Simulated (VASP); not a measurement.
# BN (Cmcm) in VASP: settings compared

Aim: see how the results for BN move with the level of theory and the settings. Levels: PBE, HSE06. Tasks: single point.

Program: VASP 6.6.1. These are calculated values, not measurements. Logs are shortened: lines on timing, memory, paths and dates and some standing lists are left out, and cuts for length are marked.

## (1) The cell of the first run

The typed cell holds 4 atoms: a = 2.488 Å, b = 2.488 Å, c = 6.495 Å, α = 90.00°, β = 90.00°, γ = 120.00°.

## (2) Single point, PBE

Input file INCAR:

```
  ALGO = Normal
  EDIFF = 1E-6
  ENCUT = 600
  GGA = PE
  GGA_COMPAT = F
  ISIF = 2
  ISMEAR = 0
  ISYM = 0
  LASPH = T
  LCHARG = F
  LREAL = F
  LWAVE = F
  NBANDS = 16
  NELM = 120
  PREC = Accurate
  SIGMA = 0.01
```

Input file KPOINTS:

```
Automatic mesh
0
Gamma
  3 3 1
  0.25 0.25 0.25
```

Input file POSCAR:

```
BN
1.0
    2.4883437603      0.0000000000      0.0000000000
   -1.2441718801      2.1549689098      0.0000000000
    0.0000000000      0.0000000000      6.4954828800
B N
2 2
Direct
    0.3335905393      0.6664094607      0.2500000000
    0.6664094607      0.3335905393      0.7500000000
    0.3342207759      0.6657792241      0.7500000000
    0.6657792241      0.3342207759      0.2500000000
```

Potentials or basis: VASP PAW PBE potentials, release 64 (B, N).

The run is started by

```
$ cat potpaw_PBE.64/B/POTCAR potpaw_PBE.64/N/POTCAR > POTCAR
$ mpirun -np 1 vasp_std > vasp.out
```

OUTCAR:

```text
EDIFF = 1E-6
   ENCUT = 600
   GGA = PE
   ISIF = 2
   ISMEAR = 0
   ISYM = 0
   LASPH = T
   LREAL = F
   NELM = 120
   PREC = Accurate

 ion  position               nearest neighbor table
   1  0.334  0.666  0.250-   4 1.43   4 1.44   4 1.44
   2  0.666  0.334  0.750-   3 1.43   3 1.44   3 1.44
   3  0.334  0.666  0.750-   2 1.43   2 1.44   2 1.44
   4  0.666  0.334  0.250-   1 1.43   1 1.44   1 1.44

IMPORTANT INFORMATION: All symmetrisations will be switched off!
NOSYMM: (Re-)initialisation of all symmetry stuff for point group C_1.

----------------------------------------------------------------------------------------

                                     Primitive cell

  volume of cell :      34.8308

  direct lattice vectors                    reciprocal lattice vectors
     2.488343760  0.000000000  0.000000000     0.401873735  0.232021909  0.000000000
    -1.244171880  2.154968910  0.000000000     0.000000000  0.464043818  0.000000000
     0.000000000  0.000000000  6.495482880     0.000000000  0.000000000  0.153953142

  length of vectors
     2.488343760  2.488343760  6.495482880     0.464043818  0.464043818  0.153953142

  position of ions in fractional coordinates (direct lattice)
     0.333590539  0.666409461  0.250000000
     0.666409461  0.333590539  0.750000000
     0.334220776  0.665779224  0.750000000
     0.665779224  0.334220776  0.250000000

  ion indices of the primitive-cell ions
   primitive index   ion index
                 1           1
                 2           2
                 3           3
                 4           4

----------------------------------------------------------------------------------------

 KPOINTS: Automatic mesh

Automatic generation of k-mesh.
 Grid dimensions read from file:
 generate k-points for:    3    3    1

 Generating k-lattice:

  Cartesian coordinates                     Fractional coordinates (reciprocal lattice)
     0.133957912  0.077340636  0.000000000     0.333333333 -0.000000000  0.000000000
     0.000000000  0.154681273  0.000000000     0.000000000  0.333333333  0.000000000
     0.000000000  0.000000000  0.153953142     0.000000000  0.000000000  1.000000000

  Length of vectors
     0.154681273  0.154681273  0.153953142

  Shift w.r.t. Gamma in fractional coordinates (k-lattice)
     0.250000000  0.250000000  0.250000000

 Subroutine IBZKPT returns following result:
 ===========================================

 Found     54 irreducible k-points:

 Following reciprocal coordinates:
            Coordinates               Weight
  0.083333  0.083333  0.250000      2.000000
 -0.083333  0.166667  0.250000      2.000000
 -0.166667  0.083333  0.250000      2.000000
 -0.083333 -0.083333  0.250000      2.000000
  0.083333 -0.166667  0.250000      2.000000
  0.166667 -0.083333  0.250000      2.000000
[... 16 lines left out ...]
  0.083333  0.166667  0.250000      2.000000
 -0.166667  0.250000  0.250000      2.000000
 [... further k-points ...]
   k-points           NKPTS =     54   k-points in BZ     NKDIM =     54   number of bands    NBANDS=     16
   number of dos      NEDOS =    301   number of ions     NIONS =      4
   total plane-waves  NPLWV =  21600
   dimension x,y,z NGX =    20 NGY =   20 NGZ =   54
   dimension x,y,z NGXF=    40 NGYF=   40 NGZF=  108
   ions per type =               2   2
   NGX,Y,Z   is equivalent  to a cutoff of  13.36, 13.36, 13.82 a.u.
   NGXF,Y,Z  is equivalent  to a cutoff of  26.72, 26.72, 27.64 a.u.
 SYSTEM =  unknown system
   PREC   = accura    normal or accurate (medium, high low for compatibility)
   ISTART =      0    job   : 0-new  1-cont  2-samecut
   ICHARG =      2    charge: 1-file 2-atom 10-const
   ISPIN  =      1    spin polarized calculation?
   LNONCOLLINEAR =      F non collinear calculations
   LSORBIT =      F    spin-orbit coupling
   LASPH  =      T    aspherical Exc in radial PAW
   ENCUT  =  600.0 eV  44.10 Ry    6.64 a.u.   4.97  4.97 12.97*2*pi/ulx,y,z
   NELM   =    120;   NELMIN=  2; NELMDL= -5     # of ELM steps
   EDIFF  = 0.1E-05   stopping-criterion for ELM
   LREAL  =      F    real-space projection
   EDIFFG = 0.1E-04   stopping-criterion for IOM
   NSW    =      0    number of steps for IOM
   IBRION =     -1    ionic relax: 0-MD 1-quasi-New 2-CG
   NFREE  =      0    steps in history (QN), initial steepest desc. (CG)
   ISIF   =      2    stress and relaxation
   ISYM   =      0    0-nonsym 1-usesym 2-fastsym
   POTIM  = 0.5000    time-step for ionic-motion
   TEBEG  =    0.0;   TEEND  =   0.0 temperature during run
   PSTRESS=    0.0 pullay stress
   NELECT =      16.0000    total number of electrons
   NUPDOWN=      -1.0000    fix difference up-down
   EMIN   =  10.00;   EMAX   =-10.00  energy-range for DOS
   EFERMI =   0.00;   METHOD = LEGACY
   ISMEAR =     0;   SIGMA  =   0.01  broadening in eV -4-tet -1-fermi 0-gaus
   EFERMI_NEDOS =   21; number of points for ismear=-14 and -15
   IALGO  =     38    algorithm
   IMIX   =      4    mixing-type and parameters
     AMIX     =   0.40;   BMIX     =  1.00
     AMIX_MAG =   1.60;   BMIX_MAG =  1.00
  volume/ion in A,a.u.               =       8.71        58.76
  Fermi-wavevector in a.u.,A,eV,Ry     =   1.263166  2.387038 21.709310  1.595589
  Thomas-Fermi vector in A             =   2.396537
   LORBIT       =      0    0 simple, 1 ext, 2 COOP (PROOUT), +10 PAW based schemes
   GGA     = PE    functional components
   LHFCALC =     F    Hartree Fock is set to
   AEXX    =    0.0000 exact exchange contribution
   IVDW    =     0    specifies the selected vdW correction
   LEPSILON=     F    determine dielectric tensor
   LRPA    =     F    only Hartree local field effects (RPA)
 non-spin polarized calculation
 Gauss-broadening in eV      SIGMA  =   0.01
  energy-cutoff  :      600.00
  volume of cell :       34.83
 maximum number of plane-waves:      1178
   NGX =  9   NGY =  9   NGZ = 25

 number of electron      15.9999998 magnetization

 Free energy of the ion-electron system (eV)
  ---------------------------------------------------
  ext. energy  EPLUGINS =         0.00000000
  ---------------------------------------------------
  free energy    TOTEN  =       -35.17712584 eV

  energy without entropy =      -35.17712584  energy(sigma->0) =      -35.17712584

 E-fermi :   2.3776     XC(G=0): -10.2548

 val. band max:        2.2877151691   @ k =   0.4167   0.4167   0.2500
 cond. band min:       7.0831591242   @ k =  -0.4167  -0.4167   0.2500
 fundamental gap:      4.7954439551
 Fermi energy:         2.3775578805

 k-point     1 :       0.0833    0.0833    0.2500
  band No.  band energies     occupation
      1     -14.9516      2.00000
      2     -14.7192      2.00000
      3      -3.0335      2.00000
      4      -1.4494      2.00000
      5      -0.2179      2.00000
      6      -0.1918      2.00000
[... 8 lines left out ...]
     15      15.9755      0.00000
     16      16.3968      0.00000

 k-point     2 :      -0.0833    0.1667    0.2500
  band No.  band energies     occupation
      1     -14.9525      2.00000
      2     -14.7202      2.00000
      3      -3.0325      2.00000
      4      -1.4486      2.00000
      5      -0.2840      2.00000
      6      -0.2540      2.00000
[... 8 lines left out ...]
     15      15.8260      0.00000
     16      16.3561      0.00000

 k-point     3 :      -0.1667    0.0833    0.2500
  band No.  band energies     occupation
      1     -14.9525      2.00000
      2     -14.7202      2.00000
      3      -3.0325      2.00000
      4      -1.4486      2.00000
      5      -0.2840      2.00000
      6      -0.2540      2.00000
[... 8 lines left out ...]
     15      15.8260      0.00000
     16      16.3561      0.00000

 k-point     4 :      -0.0833   -0.0833    0.2500
  band No.  band energies     occupation
      1     -14.9516      2.00000
      2     -14.7192      2.00000
      3      -3.0335      2.00000
      4      -1.4494      2.00000
      5      -0.2179      2.00000
      6      -0.1918      2.00000
[... 8 lines left out ...]
     15      15.9755      0.00000
     16      16.3968      0.00000

 k-point     5 :       0.0833   -0.1667    0.2500
  band No.  band energies     occupation
      1     -14.9525      2.00000
      2     -14.7202      2.00000
      3      -3.0325      2.00000
      4      -1.4486      2.00000
      5      -0.2840      2.00000
      6      -0.2540      2.00000
[... 8 lines left out ...]
     15      15.8260      0.00000
     16      16.3561      0.00000

 k-point     6 :       0.1667   -0.0833    0.2500
  band No.  band energies     occupation
      1     -14.9525      2.00000
      2     -14.7202      2.00000
      3      -3.0325      2.00000
      4      -1.4486      2.00000
      5      -0.2840      2.00000
      6      -0.2540      2.00000
[... 8 lines left out ...]
     15      15.8260      0.00000
     16      16.3561      0.00000
[... 267 lines left out ...]
 k-point    21 :       0.1667   -0.2500    0.2500
  band No.  band energies     occupation
      1     -14.4263      2.00000
      2     -14.2096      2.00000
      3      -2.3247      2.00000
      4      -1.7904      2.00000
      5      -1.7721      2.00000
      6      -0.7562      2.00000
[... 8 lines left out ...]
     15      17.2926      0.00000
     16      17.5560      0.00000

 k-point    22 :       0.2500   -0.0833    0.2500
  band No.  band energies     occupation
      1     -14.4253      2.00000
      2     -14.2085      2.00000
      3      -2.3247      2.00000
      4      -1.7643      2.00000
      5      -1.7435      2.00000
      6      -0.7576      2.00000
[... 8 lines left out ...]
     15      17.3287      0.00000
     16      17.5798      0.00000

 k-point    23 :       0.0833    0.1667    0.2500
  band No.  band energies     occupation
      1     -14.4238      2.00000
      2     -14.2069      2.00000
      3      -2.3254      2.00000
      4      -1.7411      2.00000
      5      -1.7196      2.00000
      6      -0.7606      2.00000
[... 8 lines left out ...]
     15      17.4401      0.00000
     16      17.6571      0.00000

 k-point    24 :      -0.1667    0.2500    0.2500
  band No.  band energies     occupation
      1     -14.4263      2.00000
      2     -14.2096      2.00000
      3      -2.3247      2.00000
      4      -1.7904      2.00000
      5      -1.7721      2.00000
      6      -0.7562      2.00000
[... 8 lines left out ...]
     15      17.2926      0.00000
     16      17.5560      0.00000

 [... further k-points ...]

------------------------ aborting loop because EDIFF is reached ----------------------------------------

  FORCE on cell =-STRESS in cart. coord.  units (eV):
  Direction    XX          YY          ZZ          XY          YZ          ZX
  --------------------------------------------------------------------------------------
  -------------------------------------------------------------------------------------
  Total        2.4928645      2.3480861      0.7693830     -0.1253796      0.0000010      0.0000001
  in kB      114.6691072    108.0094541     35.3907949     -5.7673266      0.0000454      0.0000033
  external PRESSURE =      86.0231188 kB  Pullay stress =       0.0000000 kB

 VOLUME and BASIS-vectors are now :
 -----------------------------------------------------------------------------
  energy-cutoff  :      600.00
  volume of cell :       34.83
      direct lattice vectors                 reciprocal lattice vectors
     2.488343760  0.000000000  0.000000000     0.401873735  0.232021909  0.000000000
    -1.244171880  2.154968910  0.000000000     0.000000000  0.464043818  0.000000000
     0.000000000  0.000000000  6.495482880     0.000000000  0.000000000  0.153953142

 POSITION                                       TOTAL-FORCE (eV/Angst)
 -----------------------------------------------------------------------------------
      0.00096      1.43609      1.62387        -0.187073      0.108007     -0.000000
      1.24321      0.71888      4.87161         0.187075     -0.108008     -0.000000
      0.00331      1.43473      4.87161        -0.187326      0.108153     -0.000000
      1.24086      0.72024      1.62387         0.187325     -0.108152      0.000001
 -----------------------------------------------------------------------------------
    total drift:                               -0.000001      0.000001      0.000001

  FREE ENERGIE OF THE ION-ELECTRON SYSTEM (eV)
  ---------------------------------------------------
  free  energy   TOTEN  =       -35.1771258427 eV

  energy  without entropy=      -35.1771258427  energy(sigma->0) =      -35.17712584
```

Run time: 56 s. Hardware: 1 thread of AMD EPYC 7R43 (Zen 3), shared host; peak memory 0.13 GiB.

Results:

```
Free energy            : -35.1771 eV
Pressure               : 8.6 GPa
Largest force          : 0.216 eV/Å
Band gap on the k mesh : 4.80 eV
```

Forces on the atoms (eV/Å):
```
B   -0.187  0.108  0.000
B    0.187 -0.108  0.000
N   -0.187  0.108  0.000
N    0.187 -0.108  0.000
```

Stress tensor (GPa, compression positive):
```
11.47 -0.58  0.00
-0.58 10.80  0.00
 0.00  0.00  3.54
```

Caveat: the stress differs along the axes, from 4 to 11 GPa; a shifted mesh leaves out Γ, where band edges can lie; this functional lacks dispersion, which binds layers or chains, so the pressure and a relaxed spacing across them are unreliable. A k mesh can miss the band edges.

[end of part 1 of 2]
